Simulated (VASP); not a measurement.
# TaSnO3 (Pm-3m) in VASP: notebook, part 2 of 2

VASP 6.6.1. The steps go on from the part before.

## Step 5: Single point, r2SCAN

This run uses another cell than the first one, of 12.15 Å³/atom.

Contents of POSCAR:

```
TaSnO3
1.0
    3.9310584868      0.0000000000      0.0000000000
    0.0000000000      3.9310584868      0.0000000000
    0.0000000000      0.0000000000      3.9310584868
Ta Sn O
1 1 3
Direct
    0.5000000000      0.5000000000      0.5000000000
    0.0000000000      0.0000000000      0.0000000000
    0.0000000000      0.5000000000      0.5000000000
    0.5000000000      0.0000000000      0.5000000000
    0.5000000000      0.5000000000      0.0000000000
```

Contents of INCAR.step1:

```
SYSTEM = TaSnO3
ALGO = Normal
EDIFF = 1E-4
ENCUT = 520
GGA = PE
ISMEAR = 1
LASPH = .TRUE.
LCHARG = .FALSE.
LREAL = .FALSE.
LWAVE = .TRUE.
NBANDS = 30
NELM = 100
PREC = Accurate
SIGMA = 0.1
```

Contents of INCAR.step2:

```
SYSTEM = TaSnO3
ALGO = Normal
EDIFF = 1E-6
ENCUT = 520
ISIF = 2
ISMEAR = 1
ISTART = 1
LASPH = .TRUE.
LCHARG = .FALSE.
LMIXTAU = .TRUE.
LREAL = .FALSE.
LWAVE = .FALSE.
METAGGA = R2SCAN
NBANDS = 30
NELM = 100
PREC = Accurate
SIGMA = 0.1
```

Contents of KPOINTS:

```
k-points
0
G
  6 6 6
  0 0 0
```

Potentials or basis: VASP PAW PBE potentials, release 64 (Ta_pv, Sn_d, O).

Started as:

```sh
$ cat potpaw_PBE.64/Ta_pv/POTCAR potpaw_PBE.64/Sn_d/POTCAR potpaw_PBE.64/O/POTCAR > POTCAR
$ cp INCAR.step1 INCAR
$ mpirun -np 1 vasp_std > vasp.out
$ cp INCAR.step2 INCAR
$ mpirun -np 1 vasp_std > vasp.out
```

OUTCAR:

```text
SYSTEM = TaSnO3
   EDIFF = 1E-6
   ENCUT = 520
   ISIF = 2
   ISMEAR = 1
   ISTART = 1
   LASPH = .TRUE.
   LREAL = .FALSE.
   METAGGA = R2SCAN
   NELM = 100
   PREC = Accurate

 ion  position               nearest neighbor table
   1  0.500  0.500  0.500-   3 1.97   4 1.97   5 1.97   5 1.97   4 1.97   3 1.97   2 3.40   2 3.40
                             2 3.40   2 3.40   2 3.40   2 3.40   2 3.40   2 3.40
[... 862 lines left out ...]
  --------------------------------------------------------------------------------------
  -------------------------------------------------------------------------------------
  Total        8.1459628      8.1459628      8.1459628     -0.0000000     -0.0000000     -0.0000000
  in kB      214.8446227    214.8446227    214.8446227     -0.0000000     -0.0000000     -0.0000000
  external PRESSURE =     214.8446227 kB  Pullay stress =       0.0000000 kB

 VOLUME and BASIS-vectors are now :
 -----------------------------------------------------------------------------
  energy-cutoff  :      520.00
  volume of cell :       60.75
      direct lattice vectors                 reciprocal lattice vectors
     3.931058487  0.000000000  0.000000000     0.254384412  0.000000000  0.000000000
     0.000000000  3.931058487  0.000000000     0.000000000  0.254384412  0.000000000
     0.000000000  0.000000000  3.931058487     0.000000000  0.000000000  0.254384412

 POSITION                                       TOTAL-FORCE (eV/Angst)
 -----------------------------------------------------------------------------------
      1.96553      1.96553      1.96553         0.000000      0.000000      0.000000
      0.00000      0.00000      0.00000         0.000000      0.000000      0.000000
      0.00000      1.96553      1.96553         0.000000      0.000000      0.000000
      1.96553      0.00000      1.96553         0.000000      0.000000      0.000000
      1.96553      1.96553      0.00000         0.000000      0.000000      0.000000
 -----------------------------------------------------------------------------------
    total drift:                                0.000000      0.000000     -0.000000

  FREE ENERGIE OF THE ION-ELECTRON SYSTEM (eV)
  ---------------------------------------------------
  free  energy   TOTEN  =      -101.1674606795 eV

  energy  without entropy=     -101.1626459228  energy(sigma->0) =     -101.16585576
```

It took 2.5 min on 1 thread of Intel Xeon Platinum 8488C (Sapphire Rapids), shared host; peak memory 0.19 GiB.

What came out:

```
Free energy            : -101.1675 eV
Pressure               : 21.5 GPa
Band gap on the k mesh : zero (an odd number of electrons rules out a gap without spin polarisation)
```

Levels at points of the mesh, in eV from the Fermi level:
| k point | band 17 | band 18 | band 19 | band 20 | band 21 | band 22 | band 23 | band 24 | band 25 | band 26 |
| --- | --- | --- | --- | --- | --- | --- | --- | --- | --- | --- |
| (0.00, 0.00, 0.00) | -5.65 | -5.65 | -5.05 | -5.05 | -5.05 | -0.80 | -0.80 | -0.80 | 3.82 | 3.82 |
| (0.50, 0.00, 0.00) | -6.60 | -6.01 | -5.09 | -5.09 | -3.10 | -0.79 | -0.71 | 1.72 | 1.72 | 3.36 |
| (0.50, 0.50, 0.00) | -7.14 | -7.14 | -5.73 | -4.44 | -4.35 | 1.21 | 1.48 | 1.48 | 2.16 | 2.16 |
| (0.50, 0.50, 0.50) | -9.63 | -7.47 | -4.45 | -4.45 | -4.45 | 2.64 | 2.64 | 2.64 | 3.98 | 3.98 |

Caveat: the cell stands under pressure; the PAW data sets were made with another functional, which shifts forces and pressure a little; spin-orbit coupling is left out, which moves the levels of the heavy elements; an odd number of electrons without spin polarisation forces a metal; a magnetic or distorted state may lie lower.

## Step 6: Single point, r2SCAN

This run uses another cell than the first one, of 12.38 Å³/atom.

POSCAR, as its differences from that of step 5:

```diff
@@ -2,5 +2,5 @@
 1.0
-    3.9310584868      0.0000000000      0.0000000000
-    0.0000000000      3.9310584868      0.0000000000
-    0.0000000000      0.0000000000      3.9310584868
+    3.9560977510      0.0000000000      0.0000000000
+    0.0000000000      3.9560977510      0.0000000000
+    0.0000000000      0.0000000000      3.9560977510
 Ta Sn O
```

Contents of INCAR.step1:

```
ALGO     = Normal         # electronic algorithm
EDIFF    = 1E-4           # SCF threshold, eV
ENCUT    = 520            # plane-wave cutoff, eV
GGA      = PE             # functional
ISMEAR   = 1              # smearing method
LASPH    = True           # aspherical terms in the spheres
LCHARG   = False          # write CHGCAR
LREAL    = False          # projectors in reciprocal space
LWAVE    = True           # write WAVECAR
NBANDS   = 30             # bands
NELM     = 80             # most SCF steps
PREC     = Accurate       # precision mode
SIGMA    = 0.1            # smearing width, eV
```

Contents of INCAR.step2:

```
ALGO     = Normal         # electronic algorithm
EDIFF    = 1E-6           # SCF threshold, eV
ENCUT    = 520            # plane-wave cutoff, eV
ISIF     = 2              # what is computed and relaxed
ISMEAR   = 1              # smearing method
ISTART   = 1            
LASPH    = True           # aspherical terms in the spheres
LCHARG   = False          # write CHGCAR
LMIXTAU  = True         
LREAL    = False          # projectors in reciprocal space
LWAVE    = False          # write WAVECAR
METAGGA  = R2SCAN         # meta-GGA
NBANDS   = 30             # bands
NELM     = 80             # most SCF steps
PREC     = Accurate       # precision mode
SIGMA    = 0.1            # smearing width, eV
```

Contents of KPOINTS:

```
k-points
0
Gamma
  6 6 6
```

Potentials or basis: VASP PAW PBE potentials, release 64 (Ta_pv, Sn_d, O).

Started as:

```sh
$ cat potpaw_PBE.64/Ta_pv/POTCAR potpaw_PBE.64/Sn_d/POTCAR potpaw_PBE.64/O/POTCAR > POTCAR
$ cp INCAR.step1 INCAR
$ mpirun -np 1 vasp_std > vasp.out
$ cp INCAR.step2 INCAR
$ mpirun -np 1 vasp_std > vasp.out
```

OUTCAR:

```text
EDIFF = 1E-6
   ENCUT = 520
   ISIF = 2
   ISMEAR = 1
   ISTART = 1
   LASPH = True
   LREAL = False
   METAGGA = R2SCAN
   NELM = 80
   PREC = Accurate

 ion  position               nearest neighbor table
   1  0.500  0.500  0.500-   3 1.98   4 1.98   5 1.98   5 1.98   4 1.98   3 1.98   2 3.43   2 3.43
                             2 3.43   2 3.43   2 3.43   2 3.43   2 3.43   2 3.43
   2  0.000  0.000  0.000-   3 2.80   4 2.80   5 2.80   3 2.80   4 2.80   3 2.80   5 2.80   3 2.80
                             4 2.80   5 2.80   4 2.80   5 2.80   1 3.43   1 3.43   1 3.43   1 3.43
   3  0.000  0.500  0.500-   1 1.98   1 1.98   2 2.80   2 2.80   2 2.80   2 2.80
   4  0.500  0.000  0.500-   1 1.98   1 1.98   2 2.80   2 2.80   2 2.80   2 2.80
   5  0.500  0.500  0.000-   1 1.98   1 1.98   2 2.80   2 2.80   2 2.80   2 2.80

  LATTYP: Found a simple cubic cell.
 ALAT       =     3.9560977510

  Lattice vectors:

 A1 = (   3.9560977510,   0.0000000000,   0.0000000000)
 A2 = (   0.0000000000,   3.9560977510,   0.0000000000)
 A3 = (   0.0000000000,   0.0000000000,   3.9560977510)

Analysis of symmetry for initial positions (statically):
=====================================================================
 Subroutine PRICEL returns:
 Original cell was already a primitive cell.

 Routine SETGRP: Setting up the symmetry group for a
 simple cubic supercell.

 Subroutine GETGRP returns: Found 48 space group operations
 (whereof 48 operations were pure point group operations)
 out of a pool of 48 trial point group operations.

The static configuration has the point symmetry O_h .

Analysis of symmetry for dynamics (positions and initial velocities):
=====================================================================
 Subroutine PRICEL returns:
 Original cell was already a primitive cell.

 Routine SETGRP: Setting up the symmetry group for a
 simple cubic supercell.

 Subroutine GETGRP returns: Found 48 space group operations
 (whereof 48 operations were pure point group operations)
 out of a pool of 48 trial point group operations.

The dynamic configuration has the point symmetry O_h .

 Subroutine INISYM returns: Found 48 space group operations
 (whereof 48 operations are pure point group operations),
 and found     1 'primitive' translations

----------------------------------------------------------------------------------------

                                     Primitive cell

  volume of cell :      61.9157

  direct lattice vectors                    reciprocal lattice vectors
     3.956097751  0.000000000  0.000000000     0.252774341  0.000000000  0.000000000
     0.000000000  3.956097751  0.000000000     0.000000000  0.252774341  0.000000000
     0.000000000  0.000000000  3.956097751     0.000000000  0.000000000  0.252774341

  length of vectors
     3.956097751  3.956097751  3.956097751     0.252774341  0.252774341  0.252774341

  position of ions in fractional coordinates (direct lattice)
     0.500000000  0.500000000  0.500000000
[... 32 lines left out ...]
     0.000000000  0.000000000  0.000000000

 Subroutine IBZKPT returns following result:
 ===========================================

 Found     20 irreducible k-points:

 Following reciprocal coordinates:
            Coordinates               Weight
  0.000000  0.000000  0.000000      1.000000
  0.166667  0.000000  0.000000      6.000000
  0.333333  0.000000  0.000000      6.000000
  0.500000  0.000000  0.000000      3.000000
  0.166667  0.166667  0.000000     12.000000
  0.333333  0.166667  0.000000     24.000000
[... 12 lines left out ...]
  0.500000  0.500000  0.333333      6.000000
  0.500000  0.500000  0.500000      1.000000
   k-points           NKPTS =     20   k-points in BZ     NKDIM =     20   number of bands    NBANDS=     30
   number of dos      NEDOS =    301   number of ions     NIONS =      5
   total plane-waves  NPLWV =  27000
   dimension x,y,z NGX =    30 NGY =   30 NGZ =   30
   dimension x,y,z NGXF=    60 NGYF=   60 NGZF=   60
   ions per type =               1   1   3
   NGX,Y,Z   is equivalent  to a cutoff of  12.61, 12.61, 12.61 a.u.
   NGXF,Y,Z  is equivalent  to a cutoff of  25.21, 25.21, 25.21 a.u.
 SYSTEM =  unknown system
   PREC   = accura    normal or accurate (medium, high low for compatibility)
   ISTART =      1    job   : 0-new  1-cont  2-samecut
   ICHARG =      0    charge: 1-file 2-atom 10-const
   ISPIN  =      1    spin polarized calculation?
   LNONCOLLINEAR =      F non collinear calculations
   LSORBIT =      F    spin-orbit coupling
   LASPH  =      T    aspherical Exc in radial PAW
   ENCUT  =  520.0 eV  38.22 Ry    6.18 a.u.   7.36  7.36  7.36*2*pi/ulx,y,z
   NELM   =     80;   NELMIN=  2; NELMDL=  0     # of ELM steps
   EDIFF  = 0.1E-05   stopping-criterion for ELM
   LREAL  =      F    real-space projection
   EDIFFG = 0.1E-04   stopping-criterion for IOM
   NSW    =      0    number of steps for IOM
   IBRION =     -1    ionic relax: 0-MD 1-quasi-New 2-CG
   NFREE  =      0    steps in history (QN), initial steepest desc. (CG)
   ISIF   =      2    stress and relaxation
   ISYM   =      2    0-nonsym 1-usesym 2-fastsym
   POTIM  = 0.5000    time-step for ionic-motion
   TEBEG  =    0.0;   TEEND  =   0.0 temperature during run
   PSTRESS=    0.0 pullay stress
   NELECT =      43.0000    total number of electrons
   NUPDOWN=      -1.0000    fix difference up-down
   EMIN   =  10.00;   EMAX   =-10.00  energy-range for DOS
   EFERMI =   0.00;   METHOD = LEGACY
   ISMEAR =     1;   SIGMA  =   0.10  broadening in eV -4-tet -1-fermi 0-gaus
   EFERMI_NEDOS =   21; number of points for ismear=-14 and -15
   IALGO  =     38    algorithm
   IMIX   =      4    mixing-type and parameters
     AMIX     =   0.40;   BMIX     =  1.00
     AMIX_MAG =   1.60;   BMIX_MAG =  1.00
  volume/ion in A,a.u.               =      12.38        83.57
  Fermi-wavevector in a.u.,A,eV,Ry     =   1.449764  2.739657 28.596937  2.101816
  Thomas-Fermi vector in A             =   2.567453
   LORBIT       =      0    0 simple, 1 ext, 2 COOP (PROOUT), +10 PAW based schemes
   METAGGA = R2SCAN    functional components
   LHFCALC =     F    Hartree Fock is set to
   AEXX    =    0.0000 exact exchange contribution
   IVDW    =     0    specifies the selected vdW correction
   LEPSILON=     F    determine dielectric tensor
   LRPA    =     F    only Hartree local field effects (RPA)
 non-spin polarized calculation
 Methfessel and Paxton  Order N= 1 SIGMA  =   0.10
  energy-cutoff  :      520.00
  volume of cell :       61.92
 maximum number of plane-waves:      1743
 NGX is ok and might be reduce to    30
   NGX = 15   NGY = 15   NGZ = 15

 number of electron      42.9999987 magnetization

 Free energy of the ion-electron system (eV)
  ---------------------------------------------------
  ext. energy  EPLUGINS =         0.00000000
  ---------------------------------------------------
  free energy    TOTEN  =      -101.30568482 eV

  energy without entropy =     -101.30083986  energy(sigma->0) =     -101.30406983

 E-fermi :   8.8797     XC(G=0): -12.4557

 val. band max:        8.8797342743   @ k =   0.3333   0.1667   0.0000
 cond. band min:       8.9060143278   @ k =   0.5000   0.1667   0.0000
 fundamental gap:      0.0262800535
 Fermi energy:         8.8797488705

 k-point     1 :       0.0000    0.0000    0.0000
  band No.  band energies     occupation
      1     -29.1280      2.00000
      2     -29.1280      2.00000
      3     -29.1280      2.00000
      4     -15.3429      2.00000
      5     -15.3429      2.00000
      6     -15.2767      2.00000
[... 649 lines left out ...]
     29      16.5077      0.00000
     30      16.5077      0.00000

------------------------ aborting loop because EDIFF is reached ----------------------------------------

  FORCE on cell =-STRESS in cart. coord.  units (eV):
  Direction    XX          YY          ZZ          XY          YZ          ZX
  --------------------------------------------------------------------------------------
  -------------------------------------------------------------------------------------
  Total        6.1966637      6.1966637      6.1966637      0.0000000      0.0000000     -0.0000000
  in kB      160.3494480    160.3494480    160.3494480      0.0000000      0.0000000     -0.0000000
  external PRESSURE =     160.3494480 kB  Pullay stress =       0.0000000 kB

 VOLUME and BASIS-vectors are now :
 -----------------------------------------------------------------------------
  energy-cutoff  :      520.00
  volume of cell :       61.92
      direct lattice vectors                 reciprocal lattice vectors
     3.956097751  0.000000000  0.000000000     0.252774341  0.000000000  0.000000000
     0.000000000  3.956097751  0.000000000     0.000000000  0.252774341  0.000000000
     0.000000000  0.000000000  3.956097751     0.000000000  0.000000000  0.252774341

 POSITION                                       TOTAL-FORCE (eV/Angst)
 -----------------------------------------------------------------------------------
      1.97805      1.97805      1.97805         0.000000      0.000000      0.000000
      0.00000      0.00000      0.00000         0.000000      0.000000      0.000000
      0.00000      1.97805      1.97805         0.000000      0.000000      0.000000
      1.97805      0.00000      1.97805         0.000000      0.000000      0.000000
      1.97805      1.97805      0.00000         0.000000      0.000000      0.000000
 -----------------------------------------------------------------------------------
    total drift:                                0.000000      0.000000     -0.000000

  FREE ENERGIE OF THE ION-ELECTRON SYSTEM (eV)
  ---------------------------------------------------
  free  energy   TOTEN  =      -101.3056848226 eV

  energy  without entropy=     -101.3008398595  energy(sigma->0) =     -101.30406983
```

It took 2 min on 1 thread of Intel Xeon Platinum 8488C (Sapphire Rapids), shared host; peak memory 0.19 GiB.

Results:

* Free energy: -101.3057 eV
* Pressure: 16.0 GPa
* Band gap on the k mesh: zero (an odd number of electrons rules out a gap without spin polarisation)

Levels at points of the mesh, in eV from the Fermi level:
```csv
k point,band 18,band 19,band 20,band 21,band 22,band 23,band 24,band 25
"(0.00, 0.00, 0.00)",-5.54,-5.00,-5.00,-5.00,-0.78,-0.78,-0.78,3.73
"(0.50, 0.00, 0.00)",-5.90,-5.04,-5.04,-3.13,-0.79,-0.69,1.68,1.68
"(0.50, 0.50, 0.00)",-7.01,-5.70,-4.37,-4.36,1.20,1.44,1.44,2.09
"(0.50, 0.50, 0.50)",-7.45,-4.37,-4.37,-4.37,2.57,2.57,2.57,3.86
```

Caveat: the cell stands under pressure; the PAW data sets were made with another functional, which shifts forces and pressure a little; spin-orbit coupling is left out, which moves the levels of the heavy elements; an odd number of electrons without spin polarisation forces a metal; a magnetic or distorted state may lie lower.

## Step 7: The runs side by side

```tsv
cell	gap on the mesh (eV)	pressure (GPa)
a = 3.854 Å, 5 atoms	none	41.3
a = 3.880 Å, 5 atoms	none	34.1
a = 3.906 Å, 5 atoms	none	27.5
a = 3.931 Å, 5 atoms	none	21.5
a = 3.956 Å, 5 atoms	none	16.0
```

Alike in all rows: task single point; level r2SCAN; potentials or basis VASP PAW PBE potentials, release 64 (Ta_pv, Sn_d, O); no spin polarisation; k mesh 6 × 6 × 6; cutoff (eV) 520; smearing methfessel-paxton 0.1 eV.

Caveats: the cell stands under pressure; the PAW data sets were made with another functional, which shifts forces and pressure a little; spin-orbit coupling is left out, which moves the levels of the heavy elements; an odd number of electrons without spin polarisation forces a metal; a magnetic or distorted state may lie lower.

Absolute energies hang on the potentials; compare differences alone.
